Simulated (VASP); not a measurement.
# TaRu (P4mm) in VASP: a series of runs

Runs on TaRu. Level: r2SCAN. Tasks: single point.

All numbers are computed with VASP 6.6.1; they aren't measurements. Logs are shortened: lines on timing, memory, paths and dates and some standing lists are left out, and cuts for length are marked.

## (1) The cell of the first run

Symmetry: P4mm, No. 99, tetragonal system. Conventional cell: a = 3.053 Å, b = 3.053 Å, c = 3.389 Å, α = 90.00°, β = 90.00°, γ = 90.00°. Ta (site symmetry 4mm) has 8 Ru at 2.47 to 3.08 Å and 6 Ta at 3.05 to 3.39 Å within 3.4 Å. Ru (site symmetry 4mm) has 8 Ta at 2.47 to 3.08 Å and 6 Ru at 3.05 to 3.39 Å within 3.4 Å.

## (2) Single point, r2SCAN (all Ta atoms moved -0.500 Å, as atom 1 along Cartesian [0 0 1])

POSCAR

```
TaRu
1.0
    3.0530000000      0.0000000000      0.0000000000
    0.0000000000      3.0530000000      0.0000000000
    0.0000000000      0.0000000000      3.3890000000
Ta Ru
1 1
Direct
    0.5000000000      0.5000000000      0.3524638536
    0.0000000000      0.0000000000      0.0000000000
```

INCAR.step1

```
SYSTEM = TaRu
PREC = Accurate
ENCUT = 520
ISMEAR = 0
SIGMA = 0.15
LREAL = .False.
LASPH = .True.
NELM = 60
NBANDS = 20
GGA = PE
ALGO = Normal
EDIFF = 1E-4
LWAVE = .True.
LCHARG = .False.
```

INCAR.step2

```
SYSTEM = TaRu
PREC = Accurate
ENCUT = 520
EDIFF = 1E-7
ISMEAR = 0
SIGMA = 0.15
LREAL = .False.
LASPH = .True.
NELM = 60
ALGO = Normal
ISIF = 2
LWAVE = .False.
LCHARG = .False.
METAGGA = R2SCAN
LMIXTAU = .True.
NBANDS = 20
ISTART = 1
```

KPOINTS

```
Automatic mesh
0
Gamma
  16 16 14
  0 0 0
```

Potentials or basis: VASP PAW PBE potentials, release 64 (Ta_pv, Ru_pv).

Started as:

```console
$ cat potpaw_PBE.64/Ta_pv/POTCAR potpaw_PBE.64/Ru_pv/POTCAR > POTCAR
$ cp INCAR.step1 INCAR
$ mpirun -np 1 vasp_std > vasp.out
$ cp INCAR.step2 INCAR
$ mpirun -np 1 vasp_std > vasp.out
```

OUTCAR:

```text
SYSTEM = TaRu
   PREC = Accurate
   ENCUT = 520
   EDIFF = 1E-7
   ISMEAR = 0
   LREAL = .False.
   LASPH = .True.
   NELM = 60
   ISIF = 2
   METAGGA = R2SCAN
   ISTART = 1

 ion  position               nearest neighbor table
   1  0.500  0.500  0.352-   2 2.47   2 2.47   2 2.47   2 2.47   2 3.08   2 3.08   2 3.08   2 3.08

   2  0.000  0.000  0.000-   1 2.47   1 2.47   1 2.47   1 2.47   1 3.08   1 3.08   1 3.08   1 3.08

  LATTYP: Found a simple tetragonal cell.
 ALAT       =     3.0530000000
 C/A-ratio  =     1.1100556829

  Lattice vectors:

 A1 = (   3.0530000000,   0.0000000000,   0.0000000000)
 A2 = (   0.0000000000,   3.0530000000,   0.0000000000)
 A3 = (   0.0000000000,   0.0000000000,   3.3890000000)

Analysis of symmetry for initial positions (statically):
=====================================================================
 Subroutine PRICEL returns:
 Original cell was already a primitive cell.

 Routine SETGRP: Setting up the symmetry group for a
 simple tetragonal supercell.

 Subroutine GETGRP returns: Found  8 space group operations
 (whereof  8 operations were pure point group operations)
 out of a pool of 16 trial point group operations.

The static configuration has the point symmetry C_4v.

Analysis of symmetry for dynamics (positions and initial velocities):
=====================================================================
 Subroutine PRICEL returns:
 Original cell was already a primitive cell.

 Routine SETGRP: Setting up the symmetry group for a
 simple tetragonal supercell.

 Subroutine GETGRP returns: Found  8 space group operations
 (whereof  8 operations were pure point group operations)
 out of a pool of 16 trial point group operations.

The dynamic configuration has the point symmetry C_4v.

 Subroutine INISYM returns: Found  8 space group operations
 (whereof  8 operations are pure point group operations),
 and found     1 'primitive' translations

----------------------------------------------------------------------------------------

                                     Primitive cell

  volume of cell :      31.5882

  direct lattice vectors                    reciprocal lattice vectors
     3.053000000  0.000000000  0.000000000     0.327546675  0.000000000  0.000000000
     0.000000000  3.053000000  0.000000000     0.000000000  0.327546675  0.000000000
     0.000000000  0.000000000  3.389000000     0.000000000  0.000000000  0.295072293

  length of vectors
     3.053000000  3.053000000  3.389000000     0.327546675  0.327546675  0.295072293

  position of ions in fractional coordinates (direct lattice)
     0.500000000  0.500000000  0.352463854
     0.000000000  0.000000000  0.000000000

  ion indices of the primitive-cell ions
   primitive index   ion index
                 1           1
                 2           2

----------------------------------------------------------------------------------------

 KPOINTS: Automatic mesh

Automatic generation of k-mesh.
 Grid dimensions read from file:
 generate k-points for:   16   16   14

 Generating k-lattice:

  Cartesian coordinates                     Fractional coordinates (reciprocal lattice)
     0.020471667  0.000000000  0.000000000     0.062500000  0.000000000  0.000000000
     0.000000000  0.020471667  0.000000000     0.000000000  0.062500000  0.000000000
     0.000000000  0.000000000  0.021076592     0.000000000  0.000000000  0.071428571

  Length of vectors
     0.020471667  0.020471667  0.021076592

  Shift w.r.t. Gamma in fractional coordinates (k-lattice)
     0.000000000  0.000000000  0.000000000

 Subroutine IBZKPT returns following result:
 ===========================================

 Found    360 irreducible k-points:

 Following reciprocal coordinates:
            Coordinates               Weight
  0.000000  0.000000  0.000000      1.000000
  0.062500  0.000000  0.000000      4.000000
  0.125000  0.000000  0.000000      4.000000
  0.187500  0.000000  0.000000      4.000000
  0.250000  0.000000  0.000000      4.000000
  0.312500  0.000000  0.000000      4.000000
[... 16 lines left out ...]
  0.437500  0.125000  0.000000      8.000000
  0.500000  0.125000  0.000000      4.000000
 [... further k-points ...]
   k-points           NKPTS =    360   k-points in BZ     NKDIM =    360   number of bands    NBANDS=     20
   number of dos      NEDOS =    301   number of ions     NIONS =      2
   total plane-waves  NPLWV =  16128
   dimension x,y,z NGX =    24 NGY =   24 NGZ =   28
   dimension x,y,z NGXF=    48 NGYF=   48 NGZF=   56
   ions per type =               1   1
   NGX,Y,Z   is equivalent  to a cutoff of  13.07, 13.07, 13.74 a.u.
   NGXF,Y,Z  is equivalent  to a cutoff of  26.14, 26.14, 27.47 a.u.
 SYSTEM =  TaRu
   PREC   = accura    normal or accurate (medium, high low for compatibility)
   ISTART =      1    job   : 0-new  1-cont  2-samecut
   ICHARG =      0    charge: 1-file 2-atom 10-const
   ISPIN  =      1    spin polarized calculation?
   LNONCOLLINEAR =      F non collinear calculations
   LSORBIT =      F    spin-orbit coupling
   LASPH  =      T    aspherical Exc in radial PAW
   ENCUT  =  520.0 eV  38.22 Ry    6.18 a.u.   5.68  5.68  6.30*2*pi/ulx,y,z
   NELM   =     60;   NELMIN=  2; NELMDL=  0     # of ELM steps
   EDIFF  = 0.1E-06   stopping-criterion for ELM
   LREAL  =      F    real-space projection
   EDIFFG = 0.1E-05   stopping-criterion for IOM
   NSW    =      0    number of steps for IOM
   IBRION =     -1    ionic relax: 0-MD 1-quasi-New 2-CG
   NFREE  =      0    steps in history (QN), initial steepest desc. (CG)
   ISIF   =      2    stress and relaxation
   ISYM   =      2    0-nonsym 1-usesym 2-fastsym
   POTIM  = 0.5000    time-step for ionic-motion
   TEBEG  =    0.0;   TEEND  =   0.0 temperature during run
   PSTRESS=    0.0 pullay stress
   NELECT =      25.0000    total number of electrons
   NUPDOWN=      -1.0000    fix difference up-down
   EMIN   =  10.00;   EMAX   =-10.00  energy-range for DOS
   EFERMI =   0.00;   METHOD = LEGACY
   ISMEAR =     0;   SIGMA  =   0.15  broadening in eV -4-tet -1-fermi 0-gaus
   EFERMI_NEDOS =   21; number of points for ismear=-14 and -15
   IALGO  =     38    algorithm
   IMIX   =      4    mixing-type and parameters
     AMIX     =   0.40;   BMIX     =  1.00
     AMIX_MAG =   1.60;   BMIX_MAG =  1.00
  volume/ion in A,a.u.               =      15.79       106.58
  Fermi-wavevector in a.u.,A,eV,Ry     =   1.514304  2.861620 31.199751  2.293117
  Thomas-Fermi vector in A             =   2.623980
   LORBIT       =      0    0 simple, 1 ext, 2 COOP (PROOUT), +10 PAW based schemes
   METAGGA = R2SCAN    functional components
   LHFCALC =     F    Hartree Fock is set to
   AEXX    =    0.0000 exact exchange contribution
   IVDW    =     0    specifies the selected vdW correction
   LEPSILON=     F    determine dielectric tensor
   LRPA    =     F    only Hartree local field effects (RPA)
 non-spin polarized calculation
 Gauss-broadening in eV      SIGMA  =   0.15
  energy-cutoff  :      520.00
  volume of cell :       31.59
 maximum number of plane-waves:       870
 NGX is ok and might be reduce to    24
   NGX = 11   NGY = 11   NGZ = 13

 number of electron      25.0000008 magnetization

 Free energy of the ion-electron system (eV)
  ---------------------------------------------------
  ext. energy  EPLUGINS =         0.00000000
  ---------------------------------------------------
  free energy    TOTEN  =       -73.81597259 eV

  energy without entropy =      -73.78977920  energy(sigma->0) =      -73.80287590

 E-fermi :   9.2055     XC(G=0): -14.3504

 val. band max:        9.2049299595   @ k =   0.4375   0.1250   0.0714
 cond. band min:       9.2113516960   @ k =   0.3125   0.2500   0.4286
 fundamental gap:      0.0064217365
 Fermi energy:         9.2054670906

 k-point     1 :       0.0000    0.0000    0.0000
  band No.  band energies     occupation
      1     -35.2490      2.00000
      2     -35.2490      2.00000
      3     -35.0825      2.00000
      4     -26.6789      2.00000
      5     -26.5119      2.00000
      6     -26.5119      2.00000
[... 12 lines left out ...]
     19      19.3050      0.00000
     20      19.3465      0.00000

 k-point     2 :       0.0625    0.0000    0.0000
  band No.  band energies     occupation
      1     -35.2556      2.00000
      2     -35.2473      2.00000
      3     -35.0824      2.00000
      4     -26.6764      2.00000
      5     -26.5314      2.00000
      6     -26.5130      2.00000
[... 12 lines left out ...]
     19      18.8636      0.00000
     20      19.3848      0.00000

 k-point     3 :       0.1250    0.0000    0.0000
  band No.  band energies     occupation
      1     -35.2743      2.00000
      2     -35.2424      2.00000
      3     -35.0824      2.00000
      4     -26.6696      2.00000
      5     -26.5862      2.00000
      6     -26.5162      2.00000
[... 12 lines left out ...]
     19      18.1682      0.00000
     20      19.5053      0.00000

 k-point     4 :       0.1875    0.0000    0.0000
  band No.  band energies     occupation
      1     -35.3021      2.00000
      2     -35.2351      2.00000
      3     -35.0824      2.00000
      4     -26.6740      2.00000
      5     -26.6529      2.00000
      6     -26.5209      2.00000
[... 12 lines left out ...]
     19      18.1667      0.00000
     20      19.7769      0.00000

 k-point     5 :       0.2500    0.0000    0.0000
  band No.  band energies     occupation
      1     -35.3346      2.00000
      2     -35.2264      2.00000
      3     -35.0825      2.00000
      4     -26.7645      2.00000
      5     -26.6448      2.00000
      6     -26.5266      2.00000
[... 12 lines left out ...]
     19      18.1665      0.00000
     20      20.1571      0.00000
[... 353 lines left out ...]
      6     -26.5834      2.00000
[... 12 lines left out ...]
     19      18.1664      0.00000
     20      20.1699      0.00000

 k-point    22 :       0.3750    0.1250    0.0000
  band No.  band energies     occupation
      1     -35.3972      2.00000
      2     -35.2458      2.00000
      3     -35.0770      2.00000
      4     -26.9208      2.00000
      5     -26.6328      2.00000
      6     -26.5804      2.00000
[... 12 lines left out ...]
     19      18.1664      0.00000
     20      20.1699      0.00000

 k-point    23 :       0.4375    0.1250    0.0000
  band No.  band energies     occupation
      1     -35.4160      2.00000
      2     -35.2430      2.00000
      3     -35.0762      2.00000
      4     -26.9693      2.00000
      5     -26.6317      2.00000
      6     -26.5771      2.00000
[... 12 lines left out ...]
     19      18.1664      0.00000
     20      20.1698      0.00000

 k-point    24 :       0.5000    0.1250    0.0000
  band No.  band energies     occupation
      1     -35.4226      2.00000
      2     -35.2421      2.00000
      3     -35.0758      2.00000
      4     -26.9862      2.00000
      5     -26.6315      2.00000
      6     -26.5758      2.00000
[... 12 lines left out ...]
     19      18.1664      0.00000
     20      20.1698      0.00000

 [... further k-points ...]
[... 5 lines left out ...]
  --------------------------------------------------------------------------------------
  -------------------------------------------------------------------------------------
  Total        5.1722107      5.1722107      2.7051133      0.0000000      0.0000000     -0.0000000
  in kB      262.3382480    262.3382480    137.2052951      0.0000000      0.0000000     -0.0000000
  external PRESSURE =     220.6272637 kB  Pullay stress =       0.0000000 kB

 VOLUME and BASIS-vectors are now :
 -----------------------------------------------------------------------------
  energy-cutoff  :      520.00
  volume of cell :       31.59
      direct lattice vectors                 reciprocal lattice vectors
     3.053000000  0.000000000  0.000000000     0.327546675  0.000000000  0.000000000
     0.000000000  3.053000000  0.000000000     0.000000000  0.327546675  0.000000000
     0.000000000  0.000000000  3.389000000     0.000000000  0.000000000  0.295072293

 POSITION                                       TOTAL-FORCE (eV/Angst)
 -----------------------------------------------------------------------------------
      1.52650      1.52650      1.19450        -0.000000      0.000000      3.578747
      0.00000      0.00000      0.00000         0.000000     -0.000000     -3.578747
 -----------------------------------------------------------------------------------
    total drift:                                0.000000      0.000000     -0.000157

  FREE ENERGIE OF THE ION-ELECTRON SYSTEM (eV)
  ---------------------------------------------------
  free  energy   TOTEN  =       -73.8159725918 eV

  energy  without entropy=      -73.7897792014  energy(sigma->0) =      -73.80287590
```

Wall time 9.5 min (1 thread of AMD EPYC 7R13 (Zen 3), shared host); peak memory 0.31 GiB.

What came out:

* Free energy: -73.8160 eV
* Pressure: 22.1 GPa
* Largest force: 3.579 eV/Å
* Band gap on the k mesh: zero (an odd number of electrons rules out a gap without spin polarisation)

Forces on the atoms (eV/Å):
```
Ta   0.000  0.000  3.579
Ru   0.000  0.000 -3.579
```

Levels at points of the mesh, in eV from the Fermi level:
```csv
k point,band 11,band 12,band 13,band 14,band 15,band 16
"(0.00, 0.00, 0.00)",-2.03,-2.03,-0.05,1.50,3.62,3.62
"(0.50, 0.00, 0.00)",-3.13,-2.72,0.72,1.40,1.83,2.43
"(0.50, 0.50, 0.00)",0.10,0.28,1.49,1.49,1.86,2.58
"(0.00, 0.00, 0.50)",-1.96,-1.96,-0.73,-0.50,1.05,1.05
"(0.50, 0.00, 0.50)",-0.57,-0.42,-0.21,2.12,3.04,4.06
"(0.50, 0.50, 0.50)",-2.26,-2.26,-0.29,0.14,4.27,5.47
```

Caveat: the cell differs from its parent crystal (all Ta atoms moved -0.500 Å, as atom 1 along Cartesian [0 0 1]); the stress differs along the axes, from 14 to 26 GPa; the PAW data sets were made with another functional, which shifts forces and pressure a little; spin-orbit coupling is left out, which moves the levels of the heavy elements.

(Continued in part 2 of 3.)
